How stiff is palladium, expressed as a temperature? "Vibrational Properties of Pd Nanocubes" (2019, doi:10.3390/nano9040609) quotes a Debye temperature for Pd from earlier experiments. The task here is to predict it for the perfect bulk crystal before looking.

At low temperature only long sound waves are excited, so the elastic constants and the density suffice:

$$\Theta_D=\frac{\hbar}{k_B}\,(6\pi^2 n)^{1/3}\,v_D ,$$

with $n$ the number of atoms per volume and $v_D$ the sound velocity averaged over all directions and the three branches.

Two functionals of similar expected cost should bracket the answer. PBE tends to make 4d metals too large and too soft, and PBEsol was built to correct such lattices. An LDA elastic run was also planned but did not finish in time.

VASP first relaxes the cell with PBE, then strains it (`IBRION = 6` with `ISIF = 3`). The constants stand under `TOTAL ELASTIC MODULI`, in kBar.

Input:

```
=== INCAR.step1 ===
PREC = Accurate
ENCUT = 600
EDIFF = 1E-8
ISMEAR = 1
SIGMA = 0.2
LREAL = F
LASPH = T
NELM = 80
ALGO = Fast
ISIF = 3
LWAVE = F
LCHARG = F
GGA = PE
KPAR = 2
IBRION = 2
NSW = 40
EDIFFG = -0.002
=== INCAR.step2 ===
PREC = Accurate
ENCUT = 600
EDIFF = 1E-8
ISMEAR = 1
SIGMA = 0.2
LREAL = F
LASPH = T
NELM = 80
ALGO = Fast
ISIF = 3
LWAVE = F
LCHARG = F
GGA = PE
KPAR = 2
IBRION = 6
NFREE = 2
POTIM = 0.015
NSW = 1
=== KPOINTS ===
regular mesh
0
Gamma
  30 30 30
=== POSCAR at the start ===
Pd
1.0
    0.0000000000      1.9699585470      1.9699585470
    1.9699585470     -0.0000000000      1.9699585470
    1.9699585470      1.9699585470     -0.0000000000
  Pd
     1
Direct
     0.0000000000000000    0.0000000000000000    0.0000000000000000
=== PAW datasets ===
Pd (PBE set)
[the cell comes from an earlier relaxation]
```

Launched with:

```
cp INCAR.step1 INCAR
mpirun -np 2 vasp_std > vasp.out
cp CONTCAR POSCAR
cp INCAR.step2 INCAR
mpirun -np 2 vasp_std > vasp.out
```

Output ([...] marks what is left out):

```
--- OSZICAR ---
[last line of the first step]
   1 F= -.52180984E+01 E0= -.52163149E+01  d E =-.521810E+01
--- OUTCAR ---
 Subroutine INISYM returns: Found 48 space group operations
 Found    752 irreducible k-points:
   k-points           NKPTS =    752   k-points in BZ     NKDIM =    752   number of bands    NBANDS=      9
[...]
 TOTAL ELASTIC MODULI (kBar)
 Direction    XX          YY          ZZ          XY          YZ          ZX
 XX        2001.6866   1541.1054   1541.1054     -0.0000      0.0000     -0.0000
 YY        1541.1054   2001.6866   1541.1054     -0.0000     -0.0000     -0.0000
 ZZ        1541.1054   1541.1054   2001.6866     -0.0000      0.0000     -0.0000
 XY          -0.0000     -0.0000     -0.0000    647.1913      0.0000      0.0000
 YZ           0.0000     -0.0000      0.0000      0.0000    647.1913      0.0000
 ZX          -0.0000     -0.0000     -0.0000      0.0000      0.0000    647.1913
[...]
```

It took 43 min of wall time (86 min of CPU time) on 2 MPI ranks of AMD EPYC 9R45 96, shared host; peak memory 2 GiB.

The PBEsol run keeps the mesh, cutoff and smearing but starts from its own, smaller cell.

The input, as changes against the previous one (- removed, + added):

```diff
-INCAR.step1: ALGO = Fast
+INCAR.step1: ALGO = Normal
-INCAR.step1: GGA = PE
+INCAR.step1: GGA = PS
-INCAR.step2: ALGO = Fast
+INCAR.step2: ALGO = Normal
-INCAR.step2: GGA = PE
+INCAR.step2: GGA = PS
-POSCAR: 0.00000 1.96996 1.96996
-POSCAR: 1.96996 -0.00000 1.96996
-POSCAR: 1.96996 1.96996 -0.00000
+POSCAR: 0.00000 1.93675 1.93675
+POSCAR: 1.93675 0.00000 1.93675
+POSCAR: 1.93675 1.93675 0.00000
```

Command:

```
cp INCAR.step1 INCAR
mpirun -np 2 vasp_std > vasp.out
cp CONTCAR POSCAR
cp INCAR.step2 INCAR
mpirun -np 2 vasp_std > vasp.out
```

Output ([...] marks what is left out):

```
--- OSZICAR ---
[last line of the first step]
   3 F= -.59614955E+01 E0= -.59598018E+01  d E =-.238360E-05
--- OUTCAR ---
 Subroutine INISYM returns: Found 48 space group operations
 Found    752 irreducible k-points:
   k-points           NKPTS =    752   k-points in BZ     NKDIM =    752   number of bands    NBANDS=      9
[...]
 TOTAL ELASTIC MODULI (kBar)
 Direction    XX          YY          ZZ          XY          YZ          ZX
 XX        2446.4206   1862.5024   1862.5024      0.0000      0.0000      0.0000
 YY        1862.5024   2446.4206   1862.5024      0.0000      0.0000      0.0000
 ZZ        1862.5024   1862.5024   2446.4206      0.0000      0.0000     -0.0000
 XY           0.0000      0.0000      0.0000    771.4879      0.0000      0.0000
 YZ           0.0000      0.0000      0.0000      0.0000    771.4879      0.0000
 ZX           0.0000      0.0000     -0.0000      0.0000      0.0000    771.4879
[...]
```

It took 55 min of wall time (1.8 h of CPU time) on 2 MPI ranks of AMD EPYC 7R13 (Zen 3), shared host; peak memory 2 GiB.

The Christoffel equation turns each tensor into sound velocities, and these give the Debye temperatures.

```
quantity                                  level   computed  CPU time in min (processor)
Debye temperature (computed elastic) (K)  PBE     257       86 (EPYC 9R45)
                                          PBEsol  282       110 (EPYC 7R13)
```

The levels differ by 25 K, and the cell suggests which to trust. The usual room-temperature lattice constant, recalled, is 3.89 Å. PBE gives 3.94 Å, clearly too long even before thermal expansion is considered; PBEsol gives 3.873 Å, short by about what expansion and zero-point motion would add. The estimate therefore starts from 282 K.

Both runs hold the nuclei still. In a metal like this, zero-point and thermal motion together may soften the moduli by roughly 5 to 10 % at room temperature, and $\Theta_D$ by half as much; near absolute zero only part of that remains. A further doubt is the 0.2 eV smearing, which is broad for a metal with sharp d-band structure at the Fermi level and could shift the small difference $C_{11}-C_{12}$.

The commitment is **282 ± 15 K**, for a low-temperature Debye temperature: the PBEsol value as it stands. The softening that survives near absolute zero has not been computed and should be small beside the error bar, so nothing is taken off, though it makes the lower half of the range the likelier one. A value fitted to data at higher temperatures weighs the whole phonon spectrum and could fall outside.

The paper cites this value as experimental and gives no method, temperature or error beside it. Its references include a compilation of temperature factors for the cubic elements, and it extrapolates a room-temperature Debye–Waller coefficient of bulk Pd with the Debye model, so the value may well stem from diffraction at room temperature rather than from sound velocities.

```
quantity, as the paper describes it                           measured  unit  conditions  method  source
Debye temperature: literature experimental Debye temperature  272       K     –           –       earlier work, as cited there
```

The estimate of 282 K lies 10 K above it, inside the error bar and on the side that the neglected softening suggested.

```
computed − measured                   unit  PBE           PBEsol
Debye temperature (computed elastic)  K     −15 (−5.4 %)  +10 (+3.8 %)
```

The two functionals do bracket the value, PBE from below and PBEsol from above. The shear constant $C_{44}$ shows the same pattern: PBE gives 64.7 GPa and PBEsol 77.1 GPa, against a usual value, recalled, of about 72 GPa. As recalled, this constant hardly changes with temperature in palladium, so thermal softening is unlikely to explain PBEsol's excess in it.

PBE's overlong cell probably accounts for much of its softness. Nuclear motion cannot help, since including it would lower 257 K further. For PBEsol the same correction has the right sign. At its full room-temperature size, roughly 7 to 14 K, it could cover most or all of the 10 K excess, but at low temperature some excess should remain; this is a rough argument, not a calculated correction. The broad smearing, common to both runs, probably shifts both results in a similar way, so it is unlikely by itself to explain misses of opposite sign. Repeating the runs with a smaller width and a denser mesh would test that, and PBE elastic constants at 3.89 Å would isolate the effect of the cell.

The paper's other Debye temperatures come from atomic displacements, not sound velocities. Its fit to X-ray data on nanocubes at 100, 200 and 300 K gives 271 K, with static disorder fitted alongside as a term of its own; the authors call this purely indicative. Their classical molecular dynamics with an embedded-atom potential gives 262 K for a 7 nm sphere, and they attribute the shortfall to the potential and to surface atoms. If the cited 272 K also reflects displacements, as seems likely, part of either miss could be a difference of definition, and the two misses alone do not rank the functionals.

Results with r2SCAN are not shown here.
